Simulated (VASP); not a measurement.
# MgS (F-43m) in VASP: phonons with PBEsol

Aim: the phonons of MgS with PBEsol.

Program: VASP 6.6.1. These are calculated values, not measurements. Logs are shortened: lines on timing, memory, paths and dates and some standing lists are left out, and cuts for length are marked.

### 1 The structure

Symmetry: F-43m, No. 216, cubic system. Conventional cell: a = 5.652 Å, b = 5.652 Å, c = 5.652 Å, α = 90.00°, β = 90.00°, γ = 90.00°. Around Mg (site symmetry -43m) lie 4 S at 2.45 Å. S (site symmetry -43m) is surrounded by 4 Mg at 2.45 Å.

The cell comes from a database or a generator and needn't be the stable form of this composition.

### 2 Phonons, PBEsol

The input, INCAR:

```
PREC     = Accurate       # precision mode
ENCUT    = 520            # plane-wave cutoff, eV
EDIFF    = 1E-8           # SCF threshold, eV
ISMEAR   = 0              # smearing method
SIGMA    = 0.01           # smearing width, eV
LREAL    = F              # projectors in reciprocal space
LASPH    = T              # aspherical terms in the spheres
NELM     = 80             # most SCF steps
ALGO     = Normal         # electronic algorithm
ISIF     = 2              # what is computed and relaxed
LWAVE    = F              # write WAVECAR
LCHARG   = T              # write CHGCAR
GGA      = PS             # functional
NBANDS   = 11             # bands
IBRION   = 8              # ionic algorithm
NSW      = 1              # ionic steps
LEPSILON = T              # dielectric tensor by DFPT
```

The input, KPOINTS:

```
regular mesh
0
Gamma
  6 6 6
```

The input, POSCAR:

```
MgS
1.0
    0.0000000000      2.8259567766      2.8259567766
    2.8259567766      0.0000000000      2.8259567766
    2.8259567766      2.8259567766      0.0000000000
Mg S
1 1
Direct
    0.0000000000      0.0000000000      0.0000000000
    0.7500000000      0.7500000000      0.7500000000
```

Potentials or basis: VASP PAW PBE potentials, release 64 (Mg, S).

Run with:

```bash
$ cat potpaw_PBE.64/Mg/POTCAR potpaw_PBE.64/S/POTCAR > POTCAR
$ mpirun -np 1 vasp_std > vasp.out
```

OUTCAR:

```text
PREC = Accurate
   ENCUT = 520
   EDIFF = 1E-8
   ISMEAR = 0
   LREAL = F
   LASPH = T
   NELM = 80
   ISIF = 2
   GGA = PS
   IBRION = 8
   NSW = 1
   LEPSILON = T

 ion  position               nearest neighbor table
   1  0.000  0.000  0.000-   2 2.45   2 2.45   2 2.45   2 2.45
   2  0.750  0.750  0.750-   1 2.45   1 2.45   1 2.45   1 2.45

  LATTYP: Found a face centered cubic cell.
 ALAT       =     5.6519135532

  Lattice vectors:

 A1 = (   0.0000000000,   2.8259567766,   2.8259567766)
 A2 = (   2.8259567766,   0.0000000000,   2.8259567766)
 A3 = (   2.8259567766,   2.8259567766,   0.0000000000)

Analysis of symmetry for initial positions (statically):
=====================================================================
 Subroutine PRICEL returns:
 Original cell was already a primitive cell.

 Routine SETGRP: Setting up the symmetry group for a
 face centered cubic supercell.

 Subroutine GETGRP returns: Found 24 space group operations
 (whereof 24 operations were pure point group operations)
 out of a pool of 48 trial point group operations.

The static configuration has the point symmetry T_d .

Analysis of symmetry for dynamics (positions and initial velocities):
=====================================================================
 Subroutine PRICEL returns:
 Original cell was already a primitive cell.

 Routine SETGRP: Setting up the symmetry group for a
 face centered cubic supercell.

 Subroutine GETGRP returns: Found 24 space group operations
 (whereof 24 operations were pure point group operations)
 out of a pool of 48 trial point group operations.

The dynamic configuration has the point symmetry T_d .

 Subroutine INISYM returns: Found 24 space group operations
 (whereof 24 operations are pure point group operations),
 and found     1 'primitive' translations

----------------------------------------------------------------------------------------
[... 446 lines left out ...]
     0.00000  0.00441  6.16944
     0.00000  6.16944  0.00441

 MACROSCOPIC STATIC DIELECTRIC TENSOR (including local field effects in DFT)
 ------------------------------------------------------
           4.170153     0.000000    -0.000000
          -0.000000     4.170153     0.000000
          -0.000000    -0.000000     4.170153
 ------------------------------------------------------

 PIEZOELECTRIC TENSOR (including local field effects)  for field in x, y, z        (e  Angst)
          XX          YY          ZZ          XY          YZ          ZX
  --------------------------------------------------------------------------------
  x     0.00000     0.00000     0.00000     0.00000     1.13048     0.00000
  y     0.00000     0.00000     0.00000     0.00000     0.00000     1.13048
  z     0.00000     0.00000     0.00000     1.13048     0.00000    -0.00000

 PIEZOELECTRIC TENSOR (including local field effects)  for field in x, y, z        (C/m^2)
          XX          YY          ZZ          XY          YZ          ZX
  --------------------------------------------------------------------------------
  x     0.00000     0.00000     0.00000     0.00000     0.40128     0.00000
  y     0.00000     0.00000     0.00000     0.00000     0.00000     0.40128
  z     0.00000     0.00000     0.00000     0.40128     0.00000    -0.00000

 BORN EFFECTIVE CHARGES (including local field effects) (in |e|, cummulative output)
 ---------------------------------------------------------------------------------
 ion    1
    1     1.89870     0.00000     0.00000
    2     0.00000     1.89870     0.00000
    3     0.00000     0.00000     1.89870
 ion    2
    1    -1.89870     0.00000     0.00000
    2     0.00000    -1.89870     0.00000
    3     0.00000     0.00000    -1.89870

 INTERNAL STRAIN TENSOR FOR ION    2 for displacements in x,y,z  (eV/Angst):
          X           Y           Z          XY          YZ          ZX
  --------------------------------------------------------------------------------
  x     0.00000     0.00000     0.00000     0.00000     6.16944     0.00000
  y     0.00000     0.00000     0.00000     0.00000     0.00000     6.16944
  z     0.00000     0.00000     0.00000     6.16944     0.00000     0.00000

 SECOND DERIVATIVES (NOT SYMMETRIZED)
 ------------------------------------
               1X          1Y          1Z          2X          2Y          2Z
  1X    -5.628292    0.000000    0.000000    5.628292    0.000000    0.000000
  1Y     0.000000   -5.628292    0.000000    0.000000    5.628292    0.000000
  1Z     0.000000    0.000000   -5.628292    0.000000    0.000000    5.628292
  2X     5.632346    0.000000    0.000000   -5.632346    0.000000    0.000000
  2Y     0.000000    5.632346    0.000000    0.000000   -5.632346    0.000000
  2Z     0.000000    0.000000    5.632346    0.000000    0.000000   -5.632346

 Eigenvectors and eigenvalues of the dynamical matrix
 ----------------------------------------------------

   1 f  =    9.976176 THz    62.682165 2PiTHz  332.769426 cm-1    41.258132 meV
             X         Y         Z           dx          dy          dz
      0.000000  0.000000  0.000000     0.000000    0.754097    0.000000
      4.238935  4.238935  4.238935     0.000000   -0.656763    0.000000
[... 21 lines left out ...]
   6 f/i=    0.001779 THz     0.011177 2PiTHz    0.059334 cm-1     0.007357 meV
             X         Y         Z           dx          dy          dz
      0.000000  0.000000  0.000000     0.000000    0.000000   -0.656763
      4.238935  4.238935  4.238935     0.000000    0.000000   -0.754097

--------------------------------------------------------------------------------------------------------

 MACROSCOPIC STATIC DIELECTRIC TENSOR IONIC CONTRIBUTION
 ------------------------------------------------------
           2.566955    -0.000000     0.000000
          -0.000000     2.566955    -0.000000
           0.000000    -0.000000     2.566955
 ------------------------------------------------------

 ELASTIC MODULI CONTR FROM IONIC RELAXATION (kBar)
 Direction    XX          YY          ZZ          XY          YZ          ZX
 --------------------------------------------------------------------------------
 XX          -0.0000     -0.0000     -0.0000     -0.0000     -0.0000      0.0000
 YY          -0.0000     -0.0000     -0.0000     -0.0000     -0.0000      0.0000
 ZZ          -0.0000     -0.0000     -0.0000      0.0000     -0.0000      0.0000
 XY          -0.0000     -0.0000      0.0000   -236.5499     -0.0000      0.0000
 YZ          -0.0000     -0.0000     -0.0000     -0.0000   -236.5499      0.0000
 ZX           0.0000      0.0000      0.0000      0.0000      0.0000   -236.5499
 --------------------------------------------------------------------------------

 PIEZOELECTRIC TENSOR IONIC CONTR  for field in x, y, z        (C/m^2)
          XX          YY          ZZ          XY          YZ          ZX
  --------------------------------------------------------------------------------
  x    -0.00000    -0.00000    -0.00000    -0.00000    -0.73323     0.00000
  y     0.00000     0.00000     0.00000     0.00000     0.00000    -0.73323
  z    -0.00000    -0.00000     0.00000    -0.73323    -0.00000     0.00000
```

stdout:

```text
POSCAR found type information on POSCAR MgS
 POSCAR found :  2 types and       2 ions
 scaLAPACK will be used
 -----------------------------------------------------------------------------
|                                                                             |
|                                                                             |
[... 39 lines left out ...]
 first order change of Fermi-energy   0.17896E-04
 force on displaced ion       1 direction 1 :  -5.628   0.000   0.000
 Born effective charge ion    1 direction 1 :   1.889   0.000   0.000
 Linear response progress:
 first order change of Fermi-energy   0.53683E-03
 force on displaced ion       2 direction 1 :  -5.632   0.000   0.000
 Born effective charge ion    2 direction 1 :  -1.908   0.000   0.000
 Born effective charges drift removed
 Linear response finished
```

It took 6.6 min on 1 thread of AMD EPYC 7R43 (Zen 3), shared host; peak memory 0.19 GiB.

What came out:

* Electronic dielectric tensor (diagonal): 4.17
* Born charges (mean of the diagonal): Mg +1.90; S -1.90 e
* Highest phonon frequency at Γ, LO-TO splitting left out: 333 cm⁻¹

Phonon frequencies in cm⁻¹ (negative: imaginary):
| q point | frequencies |
| --- | --- |
| (0.000, 0.000, 0.000) | 0 0 0 333 333 333 |

Electronic dielectric tensor:
```
4.17 0.00 0.00
0.00 4.17 0.00
0.00 0.00 4.17
```

Born effective charge tensors (e):
atom 1, Mg
```
1.90 0.00 0.00
0.00 1.90 0.00
0.00 0.00 1.90
```
atom 2, S
```
-1.90  0.00  0.00
 0.00 -1.90  0.00
 0.00  0.00 -1.90
```
